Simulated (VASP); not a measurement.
# NiHg (P4/mmm) in VASP: electric field gradients with r2SCAN

Aim: the electric field gradients of NiHg with r2SCAN.

Everything below comes from runs of VASP 6.6.1. Logs are shortened: lines on timing, memory, paths and dates and some standing lists are left out, and cuts for length are marked.

### 1 The undisturbed crystal

It takes space group P4/mmm (No. 123, tetragonal). Conventional cell: a = 3.102 Å, b = 3.102 Å, c = 3.258 Å, α = 90.00°, β = 90.00°, γ = 90.00°. Ni (site symmetry 4/mmm) is surrounded by 8 Hg at 2.73 Å and 4 Ni at 3.10 Å. Around Hg (site symmetry 4/mmm) lie 8 Ni at 2.73 Å and 4 Hg at 3.10 Å.

The cell comes from a database or a generator and needn't be the stable form of this composition.

### 2 Electric field gradients, r2SCAN (volume scaled by 1.06, PAW files)

Input file POSCAR:

```
NiHg
1.0
    3.1625300325      0.0000000000      0.0000000000
    0.0000000000      3.1625300325      0.0000000000
    0.0000000000      0.0000000000      3.3220555958
Ni Hg
1 1
Direct
    0.5000000000      0.5000000000      0.5000000000
    0.0000000000      0.0000000000      0.0000000000
```

Input file INCAR.step1:

```
SYSTEM = NiHg
ALGO = Normal
EDIFF = 1E-4
ENCUT = 520
GGA = PE
ISMEAR = -1
LASPH = .True.
LCHARG = .False.
LREAL = .False.
LWAVE = .True.
NBANDS = 18
NELM = 100
PREC = Accurate
SIGMA = 0.05
```

Input file INCAR.step2:

```
SYSTEM = NiHg
ALGO = Normal
EDIFF = 1E-8
ENCUT = 520
ISIF = 2
ISMEAR = -1
ISTART = 1
LASPH = .True.
LCHARG = .False.
LEFG = .True.
LMIXTAU = .True.
LREAL = .False.
LWAVE = .False.
METAGGA = R2SCAN
NBANDS = 18
NELM = 100
PREC = Accurate
SIGMA = 0.05
```

Input file KPOINTS:

```
k-points
0
Gamma
  11 11 10
  0 0 0
```

Potentials or basis: VASP PAW PBE potentials, release 64 (Ni, Hg).

Run with:

```bash
$ cat potpaw_PBE.64/Ni/POTCAR potpaw_PBE.64/Hg/POTCAR > POTCAR
$ cp INCAR.step1 INCAR
$ mpirun -np 1 vasp_std > vasp.out
$ cp INCAR.step2 INCAR
$ mpirun -np 1 vasp_std > vasp.out
```

OUTCAR:

```text
SYSTEM = NiHg
   EDIFF = 1E-8
   ENCUT = 520
   ISIF = 2
   ISMEAR = -1
   ISTART = 1
   LASPH = .True.
   LREAL = .False.
   METAGGA = R2SCAN
   NELM = 100
   PREC = Accurate

 ion  position               nearest neighbor table
   1  0.500  0.500  0.500-   2 2.79   2 2.79   2 2.79   2 2.79   2 2.79   2 2.79   2 2.79   2 2.79

   2  0.000  0.000  0.000-   1 2.79   1 2.79   1 2.79   1 2.79   1 2.79   1 2.79   1 2.79   1 2.79

  LATTYP: Found a simple tetragonal cell.
 ALAT       =     3.1625300325
 C/A-ratio  =     1.0504423868

  Lattice vectors:

 A1 = (   3.1625300325,   0.0000000000,   0.0000000000)
 A2 = (   0.0000000000,   3.1625300325,   0.0000000000)
 A3 = (   0.0000000000,   0.0000000000,   3.3220555958)

Analysis of symmetry for initial positions (statically):
=====================================================================
 Subroutine PRICEL returns:
 Original cell was already a primitive cell.

 Routine SETGRP: Setting up the symmetry group for a
 simple tetragonal supercell.

 Subroutine GETGRP returns: Found 16 space group operations
 (whereof 16 operations were pure point group operations)
 out of a pool of 16 trial point group operations.

The static configuration has the point symmetry D_4h.

Analysis of symmetry for dynamics (positions and initial velocities):
=====================================================================
 Subroutine PRICEL returns:
 Original cell was already a primitive cell.

 Routine SETGRP: Setting up the symmetry group for a
 simple tetragonal supercell.

 Subroutine GETGRP returns: Found 16 space group operations
 (whereof 16 operations were pure point group operations)
 out of a pool of 16 trial point group operations.

The dynamic configuration has the point symmetry D_4h.

 Subroutine INISYM returns: Found 16 space group operations
 (whereof 16 operations are pure point group operations),
 and found     1 'primitive' translations

----------------------------------------------------------------------------------------

                                     Primitive cell

  volume of cell :      33.2259

  direct lattice vectors                    reciprocal lattice vectors
     3.162530032  0.000000000  0.000000000     0.316202531  0.000000000  0.000000000
     0.000000000  3.162530032  0.000000000     0.000000000  0.316202531  0.000000000
     0.000000000  0.000000000  3.322055596     0.000000000  0.000000000  0.301018442

  length of vectors
     3.162530032  3.162530032  3.322055596     0.316202531  0.316202531  0.301018442

  position of ions in fractional coordinates (direct lattice)
     0.500000000  0.500000000  0.500000000
     0.000000000  0.000000000  0.000000000

  ion indices of the primitive-cell ions
   primitive index   ion index
                 1           1
                 2           2

----------------------------------------------------------------------------------------

 KPOINTS: k-points

Automatic generation of k-mesh.
 Grid dimensions read from file:
 generate k-points for:   11   11   10

 Generating k-lattice:

  Cartesian coordinates                     Fractional coordinates (reciprocal lattice)
     0.028745685  0.000000000  0.000000000     0.090909091  0.000000000  0.000000000
     0.000000000  0.028745685  0.000000000     0.000000000  0.090909091  0.000000000
     0.000000000  0.000000000  0.030101844     0.000000000  0.000000000  0.100000000

  Length of vectors
     0.028745685  0.028745685  0.030101844

  Shift w.r.t. Gamma in fractional coordinates (k-lattice)
     0.000000000  0.000000000  0.000000000

 Subroutine IBZKPT returns following result:
 ===========================================

 Found    126 irreducible k-points:

 Following reciprocal coordinates:
            Coordinates               Weight
  0.000000  0.000000  0.000000      1.000000
  0.090909  0.000000  0.000000      4.000000
  0.181818  0.000000  0.000000      4.000000
  0.272727  0.000000  0.000000      4.000000
  0.363636  0.000000  0.000000      4.000000
  0.454545  0.000000  0.000000      4.000000
[... 16 lines left out ...]
  0.090909  0.000000  0.100000      8.000000
  0.181818  0.000000  0.100000      8.000000
 [... further k-points ...]
   k-points           NKPTS =    126   k-points in BZ     NKDIM =    126   number of bands    NBANDS=     18
   number of dos      NEDOS =    301   number of ions     NIONS =      2
   total plane-waves  NPLWV =  16128
   dimension x,y,z NGX =    24 NGY =   24 NGZ =   28
   dimension x,y,z NGXF=    48 NGYF=   48 NGZF=   56
   ions per type =               1   1
   NGX,Y,Z   is equivalent  to a cutoff of  12.62, 12.62, 14.01 a.u.
   NGXF,Y,Z  is equivalent  to a cutoff of  25.23, 25.23, 28.02 a.u.
 SYSTEM =  NiHg
   PREC   = accura    normal or accurate (medium, high low for compatibility)
   ISTART =      1    job   : 0-new  1-cont  2-samecut
   ICHARG =      0    charge: 1-file 2-atom 10-const
   ISPIN  =      1    spin polarized calculation?
   LNONCOLLINEAR =      F non collinear calculations
   LSORBIT =      F    spin-orbit coupling
   LASPH  =      T    aspherical Exc in radial PAW
   ENCUT  =  520.0 eV  38.22 Ry    6.18 a.u.   5.88  5.88  6.18*2*pi/ulx,y,z
   NELM   =    100;   NELMIN=  2; NELMDL=  0     # of ELM steps
   EDIFF  = 0.1E-07   stopping-criterion for ELM
   LREAL  =      F    real-space projection
   EDIFFG = 0.1E-06   stopping-criterion for IOM
   NSW    =      0    number of steps for IOM
   IBRION =     -1    ionic relax: 0-MD 1-quasi-New 2-CG
   NFREE  =      0    steps in history (QN), initial steepest desc. (CG)
   ISIF   =      2    stress and relaxation
   ISYM   =      2    0-nonsym 1-usesym 2-fastsym
   POTIM  = 0.5000    time-step for ionic-motion
   TEBEG  =    0.0;   TEEND  =   0.0 temperature during run
   PSTRESS=    0.0 pullay stress
   NELECT =      22.0000    total number of electrons
   NUPDOWN=      -1.0000    fix difference up-down
   EMIN   =  10.00;   EMAX   =-10.00  energy-range for DOS
   EFERMI =   0.00;   METHOD = LEGACY
   ISMEAR =    -1;   SIGMA  =   0.05  broadening in eV -4-tet -1-fermi 0-gaus
   EFERMI_NEDOS =   21; number of points for ismear=-14 and -15
   IALGO  =     38    algorithm
   IMIX   =      4    mixing-type and parameters
     AMIX     =   0.40;   BMIX     =  1.00
     AMIX_MAG =   1.60;   BMIX_MAG =  1.00
  volume/ion in A,a.u.               =      16.61       112.11
  Fermi-wavevector in a.u.,A,eV,Ry     =   1.426889  2.696430 27.701645  2.036013
  Thomas-Fermi vector in A             =   2.547118
   LORBIT       =      0    0 simple, 1 ext, 2 COOP (PROOUT), +10 PAW based schemes
   METAGGA = R2SCAN    functional components
   LHFCALC =     F    Hartree Fock is set to
   AEXX    =    0.0000 exact exchange contribution
   IVDW    =     0    specifies the selected vdW correction
   LEPSILON=     F    determine dielectric tensor
   LRPA    =     F    only Hartree local field effects (RPA)
 non-spin polarized calculation
  energy-cutoff  :      520.00
  volume of cell :       33.23
 maximum number of plane-waves:       912
 NGX is ok and might be reduce to    24
   NGX = 11   NGY = 11   NGZ = 13

 number of electron      21.9999994 magnetization

 Free energy of the ion-electron system (eV)
  ---------------------------------------------------
  ext. energy  EPLUGINS =         0.00000000
  ---------------------------------------------------
  free energy    TOTEN  =       -60.73430543 eV

  energy without entropy =      -60.72433013  energy(sigma->0) =      -60.72931778

 E-fermi :   5.0822     XC(G=0): -12.7791

 val. band max:        5.0762114904   @ k =   0.4545   0.3636   0.0000
 cond. band min:       5.0968968582   @ k =   0.2727   0.1818   0.5000
 fundamental gap:      0.0206853678
 Fermi energy:         5.0822402932

 k-point     1 :       0.0000    0.0000    0.0000
  band No.  band energies     occupation
      1      -4.7074      2.00000
      2      -3.3810      2.00000
      3      -3.2628      2.00000
      4      -1.9175      2.00000
      5      -1.9175      2.00000
      6      -1.8063      2.00000
[... 10 lines left out ...]
     17      18.4950      0.00000
     18      24.4858      0.00000
[... 463 lines left out ...]
 k-point    24 :       0.1818    0.0000    0.1000
  band No.  band energies     occupation
      1      -4.0145      2.00000
      2      -3.1659      2.00000
      3      -2.9805      2.00000
      4      -2.1099      2.00000
      5      -1.9627      2.00000
      6      -1.9021      2.00000
[... 10 lines left out ...]
     17      21.2597      0.00000
     18      21.8844      0.00000

 [... further k-points ...]

------------------------ aborting loop because EDIFF is reached ----------------------------------------

  FORCE on cell =-STRESS in cart. coord.  units (eV):
  Direction    XX          YY          ZZ          XY          YZ          ZX
  --------------------------------------------------------------------------------------
  -------------------------------------------------------------------------------------
  Total       -1.9847040     -1.9847040     -2.0126556      0.0000000     -0.0000000      0.0000000
  in kB      -95.7040061    -95.7040061    -97.0518525      0.0000000     -0.0000000      0.0000000
  external PRESSURE =     -96.1532882 kB  Pullay stress =       0.0000000 kB

 VOLUME and BASIS-vectors are now :
 -----------------------------------------------------------------------------
  energy-cutoff  :      520.00
  volume of cell :       33.23
      direct lattice vectors                 reciprocal lattice vectors
     3.162530032  0.000000000  0.000000000     0.316202531  0.000000000  0.000000000
     0.000000000  3.162530032  0.000000000     0.000000000  0.316202531  0.000000000
     0.000000000  0.000000000  3.322055596     0.000000000  0.000000000  0.301018442

 POSITION                                       TOTAL-FORCE (eV/Angst)
 -----------------------------------------------------------------------------------
      1.58127      1.58127      1.66103         0.000000      0.000000      0.000000
      0.00000      0.00000      0.00000         0.000000      0.000000      0.000000
 -----------------------------------------------------------------------------------
    total drift:                                0.000000      0.000000     -0.000000

  FREE ENERGIE OF THE ION-ELECTRON SYSTEM (eV)
  ---------------------------------------------------
  free  energy   TOTEN  =       -60.7343054283 eV

  energy  without entropy=      -60.7243301323  energy(sigma->0) =      -60.72931778

 Electric field gradients (V/A^2)
---------------------------------------------------------------------
 ion       V_xx      V_yy      V_zz      V_xy      V_xz      V_yz
---------------------------------------------------------------------
   1       1.285     1.285    -2.569    -0.000    -0.000     0.000
   2       3.353     3.353    -6.707    -0.000    -0.000    -0.000
---------------------------------------------------------------------

 Electric field gradients after diagonalization (V/A^2)
 (convention: |V_zz| > |V_xx| > |V_yy|)
----------------------------------------------------------------------
 ion       V_xx      V_yy      V_zz     asymmetry (V_yy - V_xx)/ V_zz
----------------------------------------------------------------------
   1       1.285     1.285    -2.569       0.000
   2       3.353     3.353    -6.707       0.000
----------------------------------------------------------------------

           NMR quadrupolar parameters

 Cq : quadrupolar parameter    Cq=e*Q*V_zz/h
 eta: asymmetry parameters     (V_yy - V_xx)/ V_zz
 Q  : nuclear electric quadrupole moment in mb (millibarn)
----------------------------------------------------------------------
 ion       Cq(MHz)       eta       Q (mb)
----------------------------------------------------------------------
   1      -0.006       0.000       1.000
   2      -0.016       0.000       1.000
----------------------------------------------------------------------
```

Run time: 2.6 min. Hardware: 1 thread of Intel Xeon Platinum 8488C (Sapphire Rapids), shared host; peak memory 0.21 GiB.

What came out:

- Free energy: -60.7343 eV
- Pressure: -9.6 GPa
- Band gap on the k mesh: none (metal or under the smearing width)

Electric field gradients, principal values (V/Å²):
| atom | Vxx | Vyy | Vzz |
| --- | --- | --- | --- |
| 1 Ni | 1.285 | 1.285 | -2.569 |
| 2 Hg | 3.353 | 3.353 | -6.707 |

Caveat: the PAW data sets were made with another functional, which shifts forces and pressure a little. Spin-orbit coupling is left out, which matters for the levels of Hg.
